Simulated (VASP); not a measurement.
# YGaI (P-3m1) in VASP: single point with PBEsol

Aim: the single point of YGaI with PBEsol.

Program: VASP 6.6.1. These are calculated values, not measurements. Logs are shortened: lines on timing, memory, paths and dates and some standing lists are left out, and cuts for length are marked.

## Step 1: The cell of the first run

Symmetry: P-3m1, No. 164, trigonal system. Conventional cell: a = 4.180 Å, b = 4.180 Å, c = 12.120 Å, α = 90.00°, β = 90.00°, γ = 120.00°. Within 4.2 Å of Y (site symmetry 3m) lie 6 Ga at 2.94 to 3.37 Å and 3 I at 3.14 Å and 7 Y at 4.03 to 4.18 Å. Within 3.4 Å of Ga (site symmetry 3m) lie 3 Ga at 2.51 Å and 6 Y at 2.94 to 3.37 Å. I (site symmetry 3m) has 3 Y at 3.14 Å and 6 I at 4.18 Å and 4 Ga at 4.36 to 4.40 Å within 4.5 Å.

## Step 2: Single point, PBEsol

Input file INCAR:

```
SYSTEM = YGaI
ALGO     = Normal         ! electronic algorithm
EDIFF    = 1E-6           ! SCF threshold, eV
ENCUT    = 520            ! plane-wave cutoff, eV
GGA      = PS             ! functional
ISIF     = 2              ! what is computed and relaxed
ISMEAR   = 1              ! smearing method
LASPH    = .TRUE.         ! aspherical terms in the spheres
LCHARG   = .FALSE.        ! write CHGCAR
LREAL    = .FALSE.        ! projectors in reciprocal space
LWAVE    = .FALSE.        ! write WAVECAR
NBANDS   = 40             ! bands
NELM     = 60             ! most SCF steps
PREC     = Accurate       ! precision mode
SIGMA    = 0.1            ! smearing width, eV
```

Input file KPOINTS:

```
k-points
0
G
  6 6 2
  0 0 0
```

Input file POSCAR:

```
YGaI
1.0
    4.1799250000      0.0000000000      0.0000000000
   -2.0899630000      3.6199210000      0.0000000000
    0.0000000000      0.0000000000     12.1196730000
Y Ga I
2 2 2
Direct
    0.0000000000      0.0000000000      0.8337420000
    0.0000000000      0.0000000000      0.1662580000
    0.3333333333      0.6666666667      0.9721220000
    0.6666666667      0.3333333333      0.0278780000
    0.6666666667      0.3333333333      0.6684150000
    0.3333333333      0.6666666667      0.3315850000
```

Potentials or basis: VASP PAW PBE potentials, release 64 (Y_sv, Ga_d, I).

Command:

```console
$ cat potpaw_PBE.64/Y_sv/POTCAR potpaw_PBE.64/Ga_d/POTCAR potpaw_PBE.64/I/POTCAR > POTCAR
$ mpirun -np 1 vasp_std > vasp.out
```

OUTCAR:

```text
SYSTEM = YGaI
   EDIFF = 1E-6
   ENCUT = 520
   GGA = PS
   ISIF = 2
   ISMEAR = 1
   LASPH = .TRUE.
   LREAL = .FALSE.
   NELM = 60
   PREC = Accurate

 ion  position               nearest neighbor table
   1  0.000  0.000  0.834-   3 2.94   3 2.94   3 2.94   5 3.14   5 3.14   5 3.14   4 3.37   4 3.37
                             4 3.37   2 4.03
   2  0.000  0.000  0.166-   4 2.94   4 2.94   4 2.94   6 3.14   6 3.14   6 3.14   3 3.37   3 3.37
                             3 3.37   1 4.03
   3  0.333  0.667  0.972-   4 2.51   4 2.51   4 2.51   1 2.94   1 2.94   1 2.94   2 3.37   2 3.37
                             2 3.37
   4  0.667  0.333  0.028-   3 2.51   3 2.51   3 2.51   2 2.94   2 2.94   2 2.94   1 3.37   1 3.37
                             1 3.37
   5  0.667  0.333  0.668-   1 3.14   1 3.14   1 3.14
   6  0.333  0.667  0.332-   2 3.14   2 3.14   2 3.14

  LATTYP: Found a hexagonal cell.
 ALAT       =     4.1799250000
 C/A-ratio  =     2.8994953259

  Lattice vectors:

 A1 = (   4.1799250000,   0.0000000000,   0.0000000000)
 A2 = (  -2.0899630000,   3.6199210000,   0.0000000000)
 A3 = (   0.0000000000,   0.0000000000,  12.1196730000)

Analysis of symmetry for initial positions (statically):
=====================================================================
 Subroutine PRICEL returns:
 Original cell was already a primitive cell.

 Routine SETGRP: Setting up the symmetry group for a
 hexagonal supercell.

 Subroutine GETGRP returns: Found 12 space group operations
 (whereof 12 operations were pure point group operations)
 out of a pool of 24 trial point group operations.

The static configuration has the point symmetry D_3d.

Analysis of symmetry for dynamics (positions and initial velocities):
=====================================================================
 Subroutine PRICEL returns:
 Original cell was already a primitive cell.

 Routine SETGRP: Setting up the symmetry group for a
 hexagonal supercell.

 Subroutine GETGRP returns: Found 12 space group operations
 (whereof 12 operations were pure point group operations)
 out of a pool of 24 trial point group operations.

The dynamic configuration has the point symmetry D_3d.

 Subroutine INISYM returns: Found 12 space group operations
 (whereof 12 operations are pure point group operations),
 and found     1 'primitive' translations

----------------------------------------------------------------------------------------

                                     Primitive cell

  volume of cell :     183.3828

  direct lattice vectors                    reciprocal lattice vectors
     4.179925000  0.000000000  0.000000000     0.239238742  0.138124594  0.000000000
    -2.089963000  3.619921000  0.000000000     0.000000000  0.276249123  0.000000000
     0.000000000  0.000000000 12.119673000     0.000000000  0.000000000  0.082510477

  length of vectors
     4.179925000  4.179925046 12.119673000     0.276249126  0.276249123  0.082510477

  position of ions in fractional coordinates (direct lattice)
     0.000000000  0.000000000  0.833742000
     0.000000000  0.000000000  0.166258000
     0.333333333  0.666666667  0.972122000
     0.666666667  0.333333333  0.027878000
     0.666666667  0.333333333  0.668415000
     0.333333333  0.666666667  0.331585000

  ion indices of the primitive-cell ions
   primitive index   ion index
                 1           1
                 2           2
                 3           3
                 4           4
                 5           5
                 6           6

----------------------------------------------------------------------------------------

 KPOINTS: k-points

Automatic generation of k-mesh.
 Grid dimensions read from file:
 generate k-points for:    6    6    2

 Generating k-lattice:

  Cartesian coordinates                     Fractional coordinates (reciprocal lattice)
     0.039873124  0.023020766  0.000000000     0.166666667  0.000000000  0.000000000
     0.000000000  0.046041520  0.000000000     0.000000000  0.166666667  0.000000000
     0.000000000  0.000000000  0.041255238     0.000000000  0.000000000  0.500000000

  Length of vectors
     0.046041521  0.046041520  0.041255238

  Shift w.r.t. Gamma in fractional coordinates (k-lattice)
     0.000000000  0.000000000  0.000000000

 Subroutine IBZKPT returns following result:
 ===========================================

 Found     14 irreducible k-points:

 Following reciprocal coordinates:
            Coordinates               Weight
  0.000000  0.000000  0.000000      1.000000
  0.166667  0.000000  0.000000      6.000000
  0.333333  0.000000  0.000000      6.000000
  0.500000  0.000000  0.000000      3.000000
  0.166667  0.166667  0.000000      6.000000
  0.333333  0.166667  0.000000     12.000000
  0.333333  0.333333  0.000000      2.000000
  0.000000  0.000000  0.500000      1.000000
  0.166667  0.000000  0.500000      6.000000
  0.333333  0.000000  0.500000      6.000000
  0.500000  0.000000  0.500000      3.000000
  0.166667  0.166667  0.500000      6.000000
  0.333333  0.166667  0.500000     12.000000
  0.333333  0.333333  0.500000      2.000000
   k-points           NKPTS =     14   k-points in BZ     NKDIM =     14   number of bands    NBANDS=     40
   number of dos      NEDOS =    301   number of ions     NIONS =      6
   total plane-waves  NPLWV =  92160
   dimension x,y,z NGX =    32 NGY =   32 NGZ =   90
   dimension x,y,z NGXF=    64 NGYF=   64 NGZF=  180
   ions per type =               2   2   2
   NGX,Y,Z   is equivalent  to a cutoff of  12.73, 12.73, 12.35 a.u.
   NGXF,Y,Z  is equivalent  to a cutoff of  25.45, 25.45, 24.69 a.u.
 SYSTEM =  YGaI
   PREC   = accura    normal or accurate (medium, high low for compatibility)
   ISTART =      0    job   : 0-new  1-cont  2-samecut
   ICHARG =      2    charge: 1-file 2-atom 10-const
   ISPIN  =      1    spin polarized calculation?
   LNONCOLLINEAR =      F non collinear calculations
   LSORBIT =      F    spin-orbit coupling
   LASPH  =      T    aspherical Exc in radial PAW
   ENCUT  =  520.0 eV  38.22 Ry    6.18 a.u.   7.77  7.77 22.53*2*pi/ulx,y,z
   NELM   =     60;   NELMIN=  2; NELMDL= -5     # of ELM steps
   EDIFF  = 0.1E-05   stopping-criterion for ELM
   LREAL  =      F    real-space projection
   EDIFFG = 0.1E-04   stopping-criterion for IOM
   NSW    =      0    number of steps for IOM
   IBRION =     -1    ionic relax: 0-MD 1-quasi-New 2-CG
   NFREE  =      0    steps in history (QN), initial steepest desc. (CG)
   ISIF   =      2    stress and relaxation
   ISYM   =      2    0-nonsym 1-usesym 2-fastsym
   POTIM  = 0.5000    time-step for ionic-motion
   TEBEG  =    0.0;   TEEND  =   0.0 temperature during run
   PSTRESS=    0.0 pullay stress
   NELECT =      62.0000    total number of electrons
   NUPDOWN=      -1.0000    fix difference up-down
   EMIN   =  10.00;   EMAX   =-10.00  energy-range for DOS
   EFERMI =   0.00;   METHOD = LEGACY
   ISMEAR =     1;   SIGMA  =   0.10  broadening in eV -4-tet -1-fermi 0-gaus
   EFERMI_NEDOS =   21; number of points for ismear=-14 and -15
   IALGO  =     38    algorithm
   IMIX   =      4    mixing-type and parameters
     AMIX     =   0.40;   BMIX     =  1.00
     AMIX_MAG =   1.60;   BMIX_MAG =  1.00
  volume/ion in A,a.u.               =      30.56       206.25
  Fermi-wavevector in a.u.,A,eV,Ry     =   1.140475  2.155186 17.696880  1.300684
  Thomas-Fermi vector in A             =   2.277177
   LORBIT       =      0    0 simple, 1 ext, 2 COOP (PROOUT), +10 PAW based schemes
   GGA     = PS    functional components
   LHFCALC =     F    Hartree Fock is set to
   AEXX    =    0.0000 exact exchange contribution
   IVDW    =     0    specifies the selected vdW correction
   LEPSILON=     F    determine dielectric tensor
   LRPA    =     F    only Hartree local field effects (RPA)
 non-spin polarized calculation
 Methfessel and Paxton  Order N= 1 SIGMA  =   0.10
  energy-cutoff  :      520.00
  volume of cell :      183.38
 maximum number of plane-waves:      4983
 NGX is ok and might be reduce to    32
   NGX = 15   NGY = 15   NGZ = 45

 number of electron      62.0000009 magnetization

 Free energy of the ion-electron system (eV)
  ---------------------------------------------------
  ext. energy  EPLUGINS =         0.00000000
  ---------------------------------------------------
  free energy    TOTEN  =       -30.36772102 eV

  energy without entropy =      -30.36518514  energy(sigma->0) =      -30.36687573

 E-fermi :   3.9668     XC(G=0):  -9.1424

 val. band max:        3.9193034163   @ k =   0.1667   0.0000   0.5000
 cond. band min:       3.9698742166   @ k =   0.5000   0.0000   0.5000
 fundamental gap:      0.0505708003
 Fermi energy:         3.9668032341

 k-point     1 :       0.0000    0.0000    0.0000
  band No.  band energies     occupation
      1     -38.9161      2.00000
      2     -38.9134      2.00000
      3     -19.0339      2.00000
      4     -18.9712      2.00000
      5     -18.8777      2.00000
      6     -18.8777      2.00000
[... 32 lines left out ...]
     39       6.4085      0.00000
     40       6.4648      0.00000

 k-point     2 :       0.1667    0.0000    0.0000
  band No.  band energies     occupation
      1     -38.9145      2.00000
      2     -38.9119      2.00000
      3     -19.0259      2.00000
      4     -18.9656      2.00000
      5     -18.9078      2.00000
      6     -18.9005      2.00000
[... 32 lines left out ...]
     39       7.0986      0.00000
     40       7.4496      0.00000

 k-point     3 :       0.3333    0.0000    0.0000
  band No.  band energies     occupation
      1     -38.9114      2.00000
      2     -38.9089      2.00000
      3     -19.0100      2.00000
      4     -18.9678      2.00000
      5     -18.9599      2.00000
      6     -18.9500      2.00000
[... 32 lines left out ...]
     39       7.6426      0.00000
     40       7.7015      0.00000

 k-point     4 :       0.5000    0.0000    0.0000
  band No.  band energies     occupation
      1     -38.9098      2.00000
      2     -38.9073      2.00000
      3     -19.0027      2.00000
      4     -18.9966      2.00000
      5     -18.9846      2.00000
      6     -18.9469      2.00000
[... 32 lines left out ...]
     39       7.6706      0.00000
     40       8.2116      0.00000
[... 342 lines left out ...]
     39       7.3740      0.00000
     40       7.7278      0.00000

 k-point    13 :       0.3333    0.1667    0.5000
  band No.  band energies     occupation
      1     -38.9098      2.00000
      2     -38.9073      2.00000
      3     -19.0021      2.00000
      4     -18.9811      2.00000
      5     -18.9712      2.00000
      6     -18.9469      2.00000
[... 32 lines left out ...]
     39       7.5619      0.00000
     40       7.7902      0.00000

 k-point    14 :       0.3333    0.3333    0.5000
  band No.  band energies     occupation
      1     -38.9091      2.00000
      2     -38.9066      2.00000
      3     -18.9979      2.00000
      4     -18.9612      2.00000
      5     -18.9612      2.00000
      6     -18.9490      2.00000
[... 32 lines left out ...]
     39       7.6456      0.00000
     40       7.6456      0.00000

------------------------ aborting loop because EDIFF is reached ----------------------------------------

  FORCE on cell =-STRESS in cart. coord.  units (eV):
  Direction    XX          YY          ZZ          XY          YZ          ZX
  --------------------------------------------------------------------------------------
  -------------------------------------------------------------------------------------
  Total       -1.8232422     -1.8232419     -2.0658980      0.0000003      0.0000000      0.0000000
  in kB      -15.9292914    -15.9292894    -18.0493253      0.0000022      0.0000000      0.0000000
  external PRESSURE =     -16.6359687 kB  Pullay stress =       0.0000000 kB

 VOLUME and BASIS-vectors are now :
 -----------------------------------------------------------------------------
  energy-cutoff  :      520.00
  volume of cell :      183.38
      direct lattice vectors                 reciprocal lattice vectors
     4.179925000  0.000000000  0.000000000     0.239238742  0.138124594  0.000000000
    -2.089963000  3.619921000  0.000000000     0.000000000  0.276249123  0.000000000
     0.000000000  0.000000000 12.119673000     0.000000000  0.000000000  0.082510477

 POSITION                                       TOTAL-FORCE (eV/Angst)
 -----------------------------------------------------------------------------------
      0.00000      0.00000     10.10468        -0.000000      0.000000      0.009324
      0.00000      0.00000      2.01499        -0.000000     -0.000000     -0.009324
     -0.00000      2.41328     11.78180         0.000000     -0.000000      0.050385
      2.08996      1.20664      0.33787         0.000000      0.000000     -0.050385
      2.08996      1.20664      8.10097        -0.000000      0.000000      0.208018
     -0.00000      2.41328      4.01870        -0.000000     -0.000000     -0.208018
 -----------------------------------------------------------------------------------
    total drift:                                0.000000      0.000000      0.000000

  FREE ENERGIE OF THE ION-ELECTRON SYSTEM (eV)
  ---------------------------------------------------
  free  energy   TOTEN  =       -30.3677210228 eV

  energy  without entropy=      -30.3651851388  energy(sigma->0) =      -30.36687573
```

Run time: 1.7 min. Hardware: 1 thread of AMD EPYC 7R13 (Zen 3), shared host; peak memory 0.32 GiB.

Results:

| Quantity | Value |
| --- | --- |
| Free energy | -30.3677 eV |
| Pressure | -1.7 GPa |
| Largest force | 0.208 eV/Å |
| Band gap on the k mesh | zero (bands 31 and 32 overlap by 0.29 eV) |

Forces on the atoms (eV/Å):
```
Y    0.000  0.000  0.009
Y    0.000  0.000 -0.009
Ga   0.000  0.000  0.050
Ga   0.000  0.000 -0.050
I    0.000  0.000  0.208
I    0.000  0.000 -0.208
```

Caveat: the PAW data sets were made with another functional, which shifts forces and pressure a little; spin-orbit coupling is left out, which moves the levels of the heavy elements; this functional lacks dispersion, which binds layers or chains, so the pressure and a relaxed spacing across them are unreliable.

The gap in the log of VASP goes by the Fermi energy; the results here count the filled bands.